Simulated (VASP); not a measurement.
# In2Ni3S2: relaxation of cell and atoms with PBEsol

Crystal: In2Ni3S2.

```
In Ni S
1.0
     2.65868    1.53499    4.46817
    -2.65868    1.53499    4.46817
     0.00000   -3.06998    4.46817
In Ni S
2 3 2
Direct
  0.50000 0.50000 0.50000
  0.00000 0.00000 0.00000
  0.50000 0.00000 0.00000
  0.00000 0.50000 0.00000
  0.00000 0.00000 0.50000
  0.72150 0.72150 0.72150
  0.27850 0.27850 0.27850
```

The cell is a database's computed one.

```json
{
 "Program": "VASP 6.6.1",
 "Task": "relaxation of cell and atoms",
 "Functional": "PBEsol",
 "Potentials or basis": "VASP PAW PBE potentials, release 64 (In_d, Ni, S)",
 "Cutoff": "600 eV",
 "k mesh": "8 × 8 × 8",
 "Occupations": "methfessel-paxton, width 0.1 eV",
 "Spin": "no spin polarisation",
 "Further INCAR settings": "ALGO = Normal; EDIFF = 1e-07; IBRION = 2; EDIFFG = -0.005; NSW = 90; ISIF = 3"
}
```

```yaml
Relaxed_volume: 15.64 Å³/atom
Relaxed_cell: a = 5.421 Å, b = 5.421 Å, c = 5.421 Å, α = 58.75°, β = 58.75°, γ = 58.75°
Space_group_after_relaxing_to_0.05_Å: R-3m (No. 166)
Energy_gained_by_relaxing: 0.0 meV/atom
Ionic_steps: 3
Pressure_after_relaxing: 0.0 GPa
Band_gap_on_the_k_mesh: none (metal or under the smearing width)
```

Final structure:
```
CELL_PARAMETERS angstrom
2.65925 1.53532 4.46781
-2.65925 1.53532 4.46781
0.00000 -3.07064 4.46781
ATOMIC_POSITIONS crystal
In 0.50000 0.50000 0.50000
In 0.00000 0.00000 0.00000
Ni 0.50000 0.00000 0.00000
Ni 0.00000 0.50000 0.00000
Ni 0.00000 0.00000 0.50000
S 0.72147 0.72147 0.72147
S 0.27853 0.27853 0.27853
```

Levels at points of the mesh, in eV from the Fermi level:
| k point | band 31 | band 32 | band 33 | band 34 | band 35 | band 36 | band 37 | band 38 |
| --- | --- | --- | --- | --- | --- | --- | --- | --- |
| (0.00, 0.00, 0.00) | -1.54 | -1.32 | -1.32 | -0.70 | -0.32 | -0.32 | 0.55 | 0.62 |
| (0.50, 0.00, 0.00) | -1.39 | -1.27 | -0.24 | -0.19 | 0.86 | 0.95 | 1.89 | 2.83 |
| (0.50, 0.50, 0.00) | -1.29 | -1.04 | -1.02 | -0.66 | 1.05 | 1.25 | 2.64 | 3.21 |
| (0.50, 0.50, 0.50) | -1.35 | -0.70 | -0.09 | -0.09 | 0.48 | 0.48 | 2.20 | 3.70 |

Wall time 5 min on 4 MPI ranks on Intel(R) Xeon(R) Platinum 8488C (Sapphire Rapids), with other jobs on the host, peak memory 0.56 GiB a rank.

Caveat: the PAW data sets were made with another functional, which shifts forces and pressure a little; the run has no spin polarisation. Spin polarisation is off, so any magnetic state and its effect on volume and gap are missing.
